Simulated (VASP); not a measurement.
**A VASP study of MoP (PBEsol): structure first, properties next**

What structure and properties does PBEsol give MoP, and how near are they to the measured ones? The steps: full relaxation (PBEsol), second relaxation, density, ELF and potential (PBEsol), band structure (PBEsol), total and projected DOS (PBEsol), zone-centre phonons (PBEsol) and bands along the symmetry lines (PBEsol + SOC). The start is a cell from a database of measured crystal structures.

Method: PBEsol; plane waves and PAW (Mo_sv, P), in the first sound run; inputs show where later runs differ, in VASP 6.6.1.

The experiments to compare with:

“Pressure-induced Superconductivity in the Three-component Fermion Topological Semimetal Molybdenum Phosphide” (2017, arxiv:1710.00472) reports for MoP, WC-type hexagonal, by single-crystal X-ray diffraction (single crystal grown from Ge flux, 300 K): lattice constant a (a = b, hexagonal cell) 3.2259 ± 0.0003 Å.

## (1) Starting point

Before any relaxation, the start is as follows. The structure is hexagonal, space group P-6m2 (No. 187). Conventional cell: a = 3.223 Å, b = 3.223 Å, c = 3.191 Å, α = 90.00°, β = 90.00°, γ = 120.00°. Mo has 6 P at 2.45 Å nearest. Nearest to P lie 6 Mo at 2.45 Å. Farther neighbours are not listed.

## (2) Full relaxation (PBEsol)

The start need not lie at this functional's minimum. ISIF = 3 frees volume, shape and positions, and EDIFFG sets the threshold on forces and stress at which the search stops. PBEsol restores the gradient expansion of exchange and is tuned for the cells of solids.

Contents of INCAR:

```
SYSTEM = MoP
PREC = Accurate
ENCUT = 400
EDIFF = 1E-06
NELM = 100
ISMEAR = 0
SIGMA = 0.05
LREAL = .FALSE.
ALGO = Normal
GGA = PS
NBANDS = 15
LASPH = .TRUE.
LORBIT = 11
LWAVE = .FALSE.
LCHARG = .FALSE.
KPAR = 2
IBRION = 2
NSW = 60
ISIF = 3
EDIFFG = -0.01
```

Contents of POSCAR:

```
MoP
1.0
    3.2230000000      0.0000000000      0.0000000000
   -1.6115000000      2.7911998764      0.0000000000
    0.0000000000      0.0000000000      3.1910000000
Mo P
1 1
Direct
    0.0000000000      0.0000000000      0.0000000000
    0.3333333333      0.6666666667      0.5000000000
```

Contents of KPOINTS:

```
Automatic mesh
0
Gamma
8 8 7
0 0 0
```

Potentials, in the order of the species: Mo_sv and P (PBE family, release 64).

Launch:

```console
$ mpirun -np 2 vasp_std
```

The log of the run:

```text
[banner, memory and clock lines left out]
running    2 mpi-ranks, on    1 nodes
 distrk:  each k-point on    1 cores,    2 groups
 distr:  one band on    1 cores,    1 groups

 POSCAR found type information on POSCAR MoP
 POSCAR found :  2 types and       2 ions
|                                                                             |
|               ----> ADVICE to this user running VASP <----                  |
|                                                                             |
|     You enforced a specific xc type in the INCAR file but a different       |
|     [... a line on the potential file left out ...]
|     I HOPE YOU KNOW WHAT YOU ARE DOING!                                     |
|                                                                             |

 LDA part: xc-table for (Slater+PW92), standard interpolation
 POSCAR, INCAR and KPOINTS ok, starting setup
 FFT: planning ... GRIDC
 FFT: planning ... GRID_SOFT
 FFT: planning ... GRID
 WAVECAR not read
 entering main loop
       N       E                     dE             d eps       ncg     rms          rms(c)
DAV:   1     0.968805312391E+02    0.96881E+02   -0.86441E+03  1200   0.994E+02
DAV:   2    -0.181110567520E+02   -0.11499E+03   -0.11269E+03  1543   0.290E+02
DAV:   3    -0.201137390163E+02   -0.20027E+01   -0.19986E+01  1375   0.375E+01
DAV:   4    -0.201228817566E+02   -0.91427E-02   -0.91420E-02  1536   0.288E+00
DAV:   5    -0.201229532585E+02   -0.71502E-04   -0.71501E-04  1389   0.235E-01    0.226E+01
DAV:   6    -0.191142493863E+02    0.10087E+01   -0.41914E+00  1319   0.174E+01    0.520E+00
DAV:   7    -0.190688655969E+02    0.45384E-01   -0.19107E-01  1228   0.376E+00    0.390E+00
DAV:   8    -0.190537587798E+02    0.15107E-01   -0.32523E-02  1487   0.133E+00    0.308E-01
DAV:   9    -0.190536570872E+02    0.10169E-03   -0.57557E-04  1326   0.221E-01    0.194E-01
DAV:  10    -0.190536327368E+02    0.24350E-04   -0.20429E-04  1487   0.142E-01    0.249E-02
DAV:  11    -0.190536310064E+02    0.17304E-05   -0.12624E-05  1326   0.344E-02    0.157E-02
DAV:  12    -0.190536308604E+02    0.14600E-06   -0.40857E-07   768   0.501E-03
   1 F= -.19053631E+02 E0= -.19052652E+02  d E =-.190536E+02
 curvature:   0.00 expect dE= 0.000E+00 dE for cont linesearch  0.000E+00
 trial: gam= 0.00000 g(F)=  0.367E-48 g(S)=  0.348E-01 ort = 0.000E+00 (trialstep = 0.100E+01)
 search vector abs. value=  0.348E-01
 bond charge predicted
       N       E                     dE             d eps       ncg     rms          rms(c)
DAV:   1    -0.195680215629E+02   -0.51439E+00   -0.12424E+01  1221   0.398E+01    0.100E+01
DAV:   2    -0.190722471449E+02    0.49577E+00   -0.17606E+00  1221   0.132E+01    0.135E+00
DAV:   3    -0.190401204632E+02    0.32127E-01   -0.52147E-02  1340   0.188E+00    0.837E-01
DAV:   4    -0.190333734342E+02    0.67470E-02   -0.29604E-02  1277   0.151E+00    0.639E-01
DAV:   5    -0.190338209116E+02   -0.44748E-03   -0.48704E-04  1515   0.189E-01    0.310E-01
DAV:   6    -0.190339217828E+02   -0.10087E-03   -0.28622E-04  1256   0.132E-01    0.275E-02
DAV:   7    -0.190339210772E+02    0.70554E-06   -0.11963E-05  1473   0.244E-02    0.118E-02
DAV:   8    -0.190339205428E+02    0.53444E-06   -0.34587E-07   845   0.510E-03
   2 F= -.19033921E+02 E0= -.19032982E+02  d E =0.197103E-01
[...]
3 F= -.19059409E+02 E0= -.19058443E+02  d E =-.577776E-02
[...]
4 F= -.19059409E+02 E0= -.19058444E+02  d E =-.577779E-02
 curvature:  -0.15 expect dE=-0.135E-03 dE for cont linesearch -0.177E-06
 ZBRENT: accuracy reached
 trial: gam= 0.03094 g(F)=  0.107E-48 g(S)=  0.876E-03 ort =-0.201E-03 (trialstep = 0.866E+00)
 search vector abs. value=  0.897E-03
 bond charge predicted
       N       E                     dE             d eps       ncg     rms          rms(c)
DAV:   1    -0.190622392863E+02   -0.28305E-02   -0.99586E-02  1200   0.308E+00    0.289E-01
DAV:   2    -0.190602677033E+02    0.19716E-02   -0.29865E-03  1389   0.475E-01    0.133E-01
DAV:   3    -0.190597233926E+02    0.54431E-03   -0.12721E-03  1445   0.287E-01    0.309E-02
DAV:   4    -0.190597205831E+02    0.28095E-05   -0.32884E-05  1312   0.470E-02    0.217E-02
DAV:   5    -0.190597203350E+02    0.24809E-06   -0.20429E-06  1338   0.119E-02
   5 F= -.19059720E+02 E0= -.19058736E+02  d E =-.311688E-03
 trial-energy change:   -0.000312  1 .order   -0.000324   -0.000754    0.000106
 step:   0.7512(harm=  0.7599)  dis= 0.00000  next Energy=   -19.059727 (dE=-0.319E-03)
 reached required accuracy - stopping structural energy minimisation
```

Run time: 8.8 s. Hardware: 2 MPI ranks of Intel Xeon 6975P-C (Granite Rapids), shared host; peak memory 0.26 GiB.

Lines that name or quote the potential files are left out of all logs, and their timing lines are given in words.

OUTCAR, selected parts (step 2):

```text
ion  position               nearest neighbor table
   1  0.000  0.000  0.000-   2 2.45   2 2.45   2 2.45   2 2.45   2 2.45   2 2.45
   2  0.333  0.667  0.500-   1 2.45   1 2.45   1 2.45   1 2.45   1 2.45   1 2.45

  LATTYP: Found a hexagonal cell.
 ALAT       =     3.2230000000
 C/A-ratio  =     0.9900713621

 Subroutine GETGRP returns: Found 12 space group operations
 (whereof 12 operations were pure point group operations)

The static configuration has the point symmetry D_3h.

 Found     40 irreducible k-points:

   k-points           NKPTS =     40   k-points in BZ     NKDIM =     40   number of bands    NBANDS=     15

   dimension x,y,z NGX =    24 NGY =   24 NGZ =   24
   dimension x,y,z NGXF=    48 NGYF=   48 NGZF=   48

   ENCUT  =  400.0 eV  29.40 Ry    5.42 a.u.   5.26  5.26  5.20*2*pi/ulx,y,z

   NELECT =      19.0000    total number of electrons

 k-points in reciprocal lattice and weights: Automatic mesh
   0.00000000  0.00000000  0.00000000       0.002
   0.12500000  0.00000000  0.00000000       0.013
   0.25000000  0.00000000  0.00000000       0.013
   0.37500000  0.00000000  0.00000000       0.013
   0.50000000  0.00000000  0.00000000       0.007
   0.12500000  0.12500000  0.00000000       0.013
   0.25000000  0.12500000  0.00000000       0.027
   0.37500000  0.12500000  0.00000000       0.027
   0.25000000  0.25000000  0.00000000       0.013
[...]
0.25000000  0.25000000  0.42857143       0.027
   0.37500000  0.25000000  0.42857143       0.027

 average (electrostatic) potential at core
       1 -69.5002       2 -76.9999

 E-fermi :  12.1876

 k-point     1 :       0.0000    0.0000    0.0000
  band No.  band energies     occupation
    ...
      5      -1.9506      2.00000
      6       7.7606      2.00000
      7       8.7561      2.00000
      8       8.7561      2.00000
      9      11.3522      2.00000
     10      12.3763      0.00000
     11      12.3763      0.00000
     12      16.3247      0.00000
     13      16.3247      0.00000
     14      17.7063      0.00000
    ...

 k-point     2 :       0.1250    0.0000    0.0000
  band No.  band energies     occupation
    ...
      5      -1.6571      2.00000
      6       7.5739      2.00000
      7       8.5548      2.00000
      8       9.0106      2.00000
      9      10.2092      2.00000
     10      12.2582      0.04581
     11      13.7363      0.00000
     12      15.2416      0.00000
     13      15.7959      0.00000
     14      18.6205      0.00000
    ...

 k-point     3 :       0.2500    0.0000    0.0000
  band No.  band energies     occupation
    ...
      6       6.5478      2.00000
      7       8.6666      2.00000
      8       9.0368      2.00000
      9       9.6845      2.00000
     10      11.9902      2.00000
     11      13.8855      0.00000
     12      14.8798      0.00000
     13      15.3950      0.00000
     14      19.2236      0.00000
     15      21.8996      0.00000

  Total        0.0161886      0.0161886     -0.0147299      0.0000000      0.0000000      0.0000000
  in kB        0.9193911      0.9193911     -0.8365506      0.0000000      0.0000000      0.0000000
  external PRESSURE =       0.3340772 kB  Pullay stress =       0.0000000 kB

  energy-cutoff  :      400.00
  volume of cell :       28.21
      direct lattice vectors                 reciprocal lattice vectors
     3.198468069  0.000000000  0.000000000     0.312649674  0.180508374 -0.000000000
    -1.599234035  2.769954601  0.000000000     0.000000000  0.361016747 -0.000000000
     0.000000000  0.000000000  3.184226887     0.000000000 -0.000000000  0.314047973

 POSITION                                       TOTAL-FORCE (eV/Angst)
 -----------------------------------------------------------------------------------
      3.19847      0.00000      0.00000        -0.000000      0.000000      0.000000
     -0.00000      1.84664      1.59211         0.000000     -0.000000     -0.000000
 -----------------------------------------------------------------------------------
    total drift:                                0.000000     -0.000000     -0.000000

  FREE ENERGIE OF THE ION-ELECTRON SYSTEM (eV)
  ---------------------------------------------------
  free  energy   TOTEN  =       -19.0597203350 eV

  energy  without entropy=      -19.0577511363  energy(sigma->0) =      -19.05873574

 reached required accuracy - stopping structural energy minimisation

 total charge
# of ion       s       p       d       tot
------------------------------------------
    1        2.280   6.202   4.160  12.642
    2        1.011   1.512   0.000   2.523
--------------------------------------------------
tot          3.290   7.714   4.160  15.164

[... 3 further parts left out ...]
```

This run has no spin polarisation. Its electron count is odd, so without a moment it is a metal by construction. The k-mesh is coarse for a metal. The PAW data sets were made with PBE, which is usual practice but a small mismatch for other functionals. The run keeps the 12 symmetry operations of its start, so it cannot find a distortion of lower symmetry.

Relaxation path:

```tsv
step	energy less that of the first step (eV)	largest force (eV/Å)	pressure (GPa)	volume (Å³)
1	0.0000	0.0000	-3.87	28.71
2	0.0197	0.0000	9.00	27.29
3	-0.0058	0.0000	-0.01	28.24
4	-0.0058	0.0000	0.05	28.23
5	-0.0061	0.0000	0.03	28.21
```

```tsv
conventional cell, symmetrised	before	after	change
a (Å)	3.223	3.198	-0.8 %
b (Å)	3.223	3.198	-0.8 %
c (Å)	3.191	3.184	-0.2 %
volume (Å³/atom)	14.35	14.11	-1.7 %
```

The relaxed structure:

```
Mo P
1.0
     3.19847    0.00000    0.00000
    -1.59923    2.76995    0.00000
     0.00000    0.00000    3.18423
Mo P
1 1
Direct
  0.00000 0.00000 0.00000
  0.33333 0.66667 0.50000
```

This step gave:

```
electrons                       : 19
bands                           : 15
irreducible k-points            : 40
symmetry operations             : 12
free energy (TOTEN)             : -19.06 eV
energy at zero smearing         : -19.06 eV
Fermi energy                    : 12.19 eV
pressure                        : 0.03341 GPa
metallic                        : yes
SCF cycles over all ionic steps : 36
```

It ends with forces that vanish by symmetry and a pressure of 0.03 GPa. The volume lies -1.7 % from that of the database's start, which holds the thermal and zero-point expansion of its experiment.

## (3) Second relaxation

The basis stayed that of the start cell while the cell moved. A rerun from the cell reached resets it; the error of the finite cutoff stays.

INCAR is that of step 2.

Contents of POSCAR:

```
MoP
1.0
    3.1984680691      0.0000000000      0.0000000000
   -1.5992340345      2.7699546010      0.0000000000
    0.0000000000      0.0000000000      3.1842268865
Mo P
1 1
Direct
    0.0000000000      0.0000000000      0.0000000000
    0.3333333333      0.6666666667      0.5000000000
```

KPOINTS is that of step 2.

Launch:

```console
$ mpirun -np 2 vasp_std
```

The log of the run:

```text
[banner, memory and clock lines left out]
running    2 mpi-ranks, on    1 nodes
 distrk:  each k-point on    1 cores,    2 groups
 distr:  one band on    1 cores,    1 groups

 POSCAR found type information on POSCAR MoP
 POSCAR found :  2 types and       2 ions
 [... a notice as in an earlier step ...]

 LDA part: xc-table for (Slater+PW92), standard interpolation
 POSCAR, INCAR and KPOINTS ok, starting setup
 FFT: planning ... GRIDC
 FFT: planning ... GRID_SOFT
 FFT: planning ... GRID
 WAVECAR not read
 entering main loop
       N       E                     dE             d eps       ncg     rms          rms(c)
DAV:   1     0.972465856123E+02    0.97247E+02   -0.87565E+03  1200   0.998E+02
DAV:   2    -0.182106639759E+02   -0.11546E+03   -0.11292E+03  1557   0.292E+02
DAV:   3    -0.200994540742E+02   -0.18888E+01   -0.18859E+01  1410   0.367E+01
DAV:   4    -0.201076365348E+02   -0.81825E-02   -0.81817E-02  1508   0.279E+00
DAV:   5    -0.201077001575E+02   -0.63623E-04   -0.63623E-04  1403   0.224E-01    0.235E+01
DAV:   6    -0.191162496397E+02    0.99145E+00   -0.40741E+00  1312   0.172E+01    0.556E+00
DAV:   7    -0.190730351370E+02    0.43215E-01   -0.17533E-01  1242   0.361E+00    0.406E+00
DAV:   8    -0.190582336759E+02    0.14801E-01   -0.30888E-02  1501   0.130E+00    0.313E-01
DAV:   9    -0.190581292503E+02    0.10443E-03   -0.57940E-04  1305   0.217E-01    0.192E-01
DAV:  10    -0.190581041459E+02    0.25104E-04   -0.19572E-04  1487   0.139E-01    0.252E-02
DAV:  11    -0.190581027008E+02    0.14452E-05   -0.11523E-05  1333   0.327E-02    0.150E-02
DAV:  12    -0.190581025930E+02    0.10777E-06   -0.39395E-07   810   0.492E-03
   1 F= -.19058103E+02 E0= -.19057118E+02  d E =-.190581E+02
 curvature:   0.00 expect dE= 0.000E+00 dE for cont linesearch  0.000E+00
 trial: gam= 0.00000 g(F)=  0.334E-48 g(S)=  0.179E-04 ort = 0.000E+00 (trialstep = 0.100E+01)
 search vector abs. value=  0.179E-04
 bond charge predicted
       N       E                     dE             d eps       ncg     rms          rms(c)
DAV:   1    -0.190581714791E+02   -0.68778E-04   -0.26054E-03  1221   0.494E-01    0.493E-02
DAV:   2    -0.190581205306E+02    0.50948E-04   -0.81809E-05  1333   0.767E-02    0.216E-02
DAV:   3    -0.190581073317E+02    0.13199E-04   -0.27710E-05  1494   0.438E-02    0.496E-03
DAV:   4    -0.190581072733E+02    0.58358E-07   -0.98370E-07   880   0.854E-03
   2 F= -.19058107E+02 E0= -.19057127E+02  d E =-.468033E-05
 trial-energy change:   -0.000005  1 .order   -0.000005   -0.000018    0.000008
 step:   0.6866(harm=  0.6866)  dis= 0.00000  next Energy=   -19.058109 (dE=-0.614E-05)
 reached required accuracy - stopping structural energy minimisation
```

Elapsed: 4.6 s, on 2 MPI ranks; peak memory 0.26 GiB.

From OUTCAR (step 3):

```text
  LATTYP: Found a hexagonal cell.
 ALAT       =     3.1984680691
 C/A-ratio  =     0.9955474989

The static configuration has the point symmetry D_3h.

 Found     40 irreducible k-points:

   ENCUT  =  400.0 eV  29.40 Ry    5.42 a.u.   5.22  5.22  5.19*2*pi/ulx,y,z

   NELECT =      19.0000    total number of electrons

 E-fermi :  12.1866

 k-point     1 :       0.0000    0.0000    0.0000
  band No.  band energies     occupation
    ...
      5      -1.9496      2.00000
      6       7.7616      2.00000
      7       8.7517      2.00000
      8       8.7517      2.00000
      9      11.3630      2.00000
     10      12.3784      0.00000
     11      12.3784      0.00000
     12      16.3266      0.00000
     13      16.3266      0.00000
     14      17.7011      0.00000
    ...

 k-point     2 :       0.1250    0.0000    0.0000
  band No.  band energies     occupation
    ...
      5      -1.6562      2.00000
      6       7.5725      2.00000
      7       8.5531      2.00000
      8       9.0062      2.00000
      9      10.2172      2.00000
     10      12.2606      0.03640
     11      13.7414      0.00000
     12      15.2444      0.00000
     13      15.7980      0.00000
     14      18.6154      0.00000
    ...

  Total        0.0047709      0.0047709      0.0183313      0.0000000     -0.0000000      0.0000000
  in kB        0.2709776      0.2709776      1.0411873      0.0000000     -0.0000000      0.0000000
  external PRESSURE =       0.5277141 kB  Pullay stress =       0.0000000 kB

  energy-cutoff  :      400.00
  volume of cell :       28.21
      direct lattice vectors                 reciprocal lattice vectors
     3.199216979  0.000000000  0.000000000     0.312576486  0.180466118 -0.000000000
    -1.599608489  2.770603176  0.000000000    -0.000000000  0.360932236 -0.000000000
     0.000000000  0.000000000  3.182419955     0.000000000 -0.000000000  0.314226285

 POSITION                                       TOTAL-FORCE (eV/Angst)
 -----------------------------------------------------------------------------------
      3.19922      0.00000      0.00000         0.000000     -0.000000      0.000000
     -0.00000      1.84707      1.59121        -0.000000      0.000000      0.000000
 -----------------------------------------------------------------------------------
    total drift:                               -0.000000      0.000000     -0.000000

  FREE ENERGIE OF THE ION-ELECTRON SYSTEM (eV)
  ---------------------------------------------------
  free  energy   TOTEN  =       -19.0581072733 eV

  energy  without entropy=      -19.0561474752  energy(sigma->0) =      -19.05712737

 total charge
# of ion       s       p       d       tot
------------------------------------------
    1        2.280   6.202   4.160  12.642
    2        1.011   1.512   0.000   2.523
--------------------------------------------------
tot          3.291   7.714   4.160  15.165

[... 5 parts as in an earlier step ...]

[... 6 further parts left out ...]
```

Little changed from the start: no atom moved by 0.005 Å and no cell edge by 0.1 %.

Numbers from this step:

```
pressure                        : 0.05277 GPa
SCF cycles over all ionic steps : 16
```

It ends with forces that vanish by symmetry and a pressure of 0.05 GPa. The volume moved by under 0.01 %, so the volume is settled.

[end of part 1 of 4]

[Lines on the potential files, build, host, timing and source positions are cut from VASP's logs without a mark.]

[Logs are printed without paths, hosts, clocks, repeated set-up lines and the standing remarks that a program may print on its own settings, such as how far it seeks lower states.]

[Hosts, paths, dates, database ids (printed as entryN), source tags and the programs' standing remarks are cut or masked in the printed files.]

[A measured line is paired with the nearest computed mode of its activity, which favours agreement.]

[In band tables of VASP the shares of atoms and orbitals are scaled to a sum of 1 inside the atoms' spheres.]
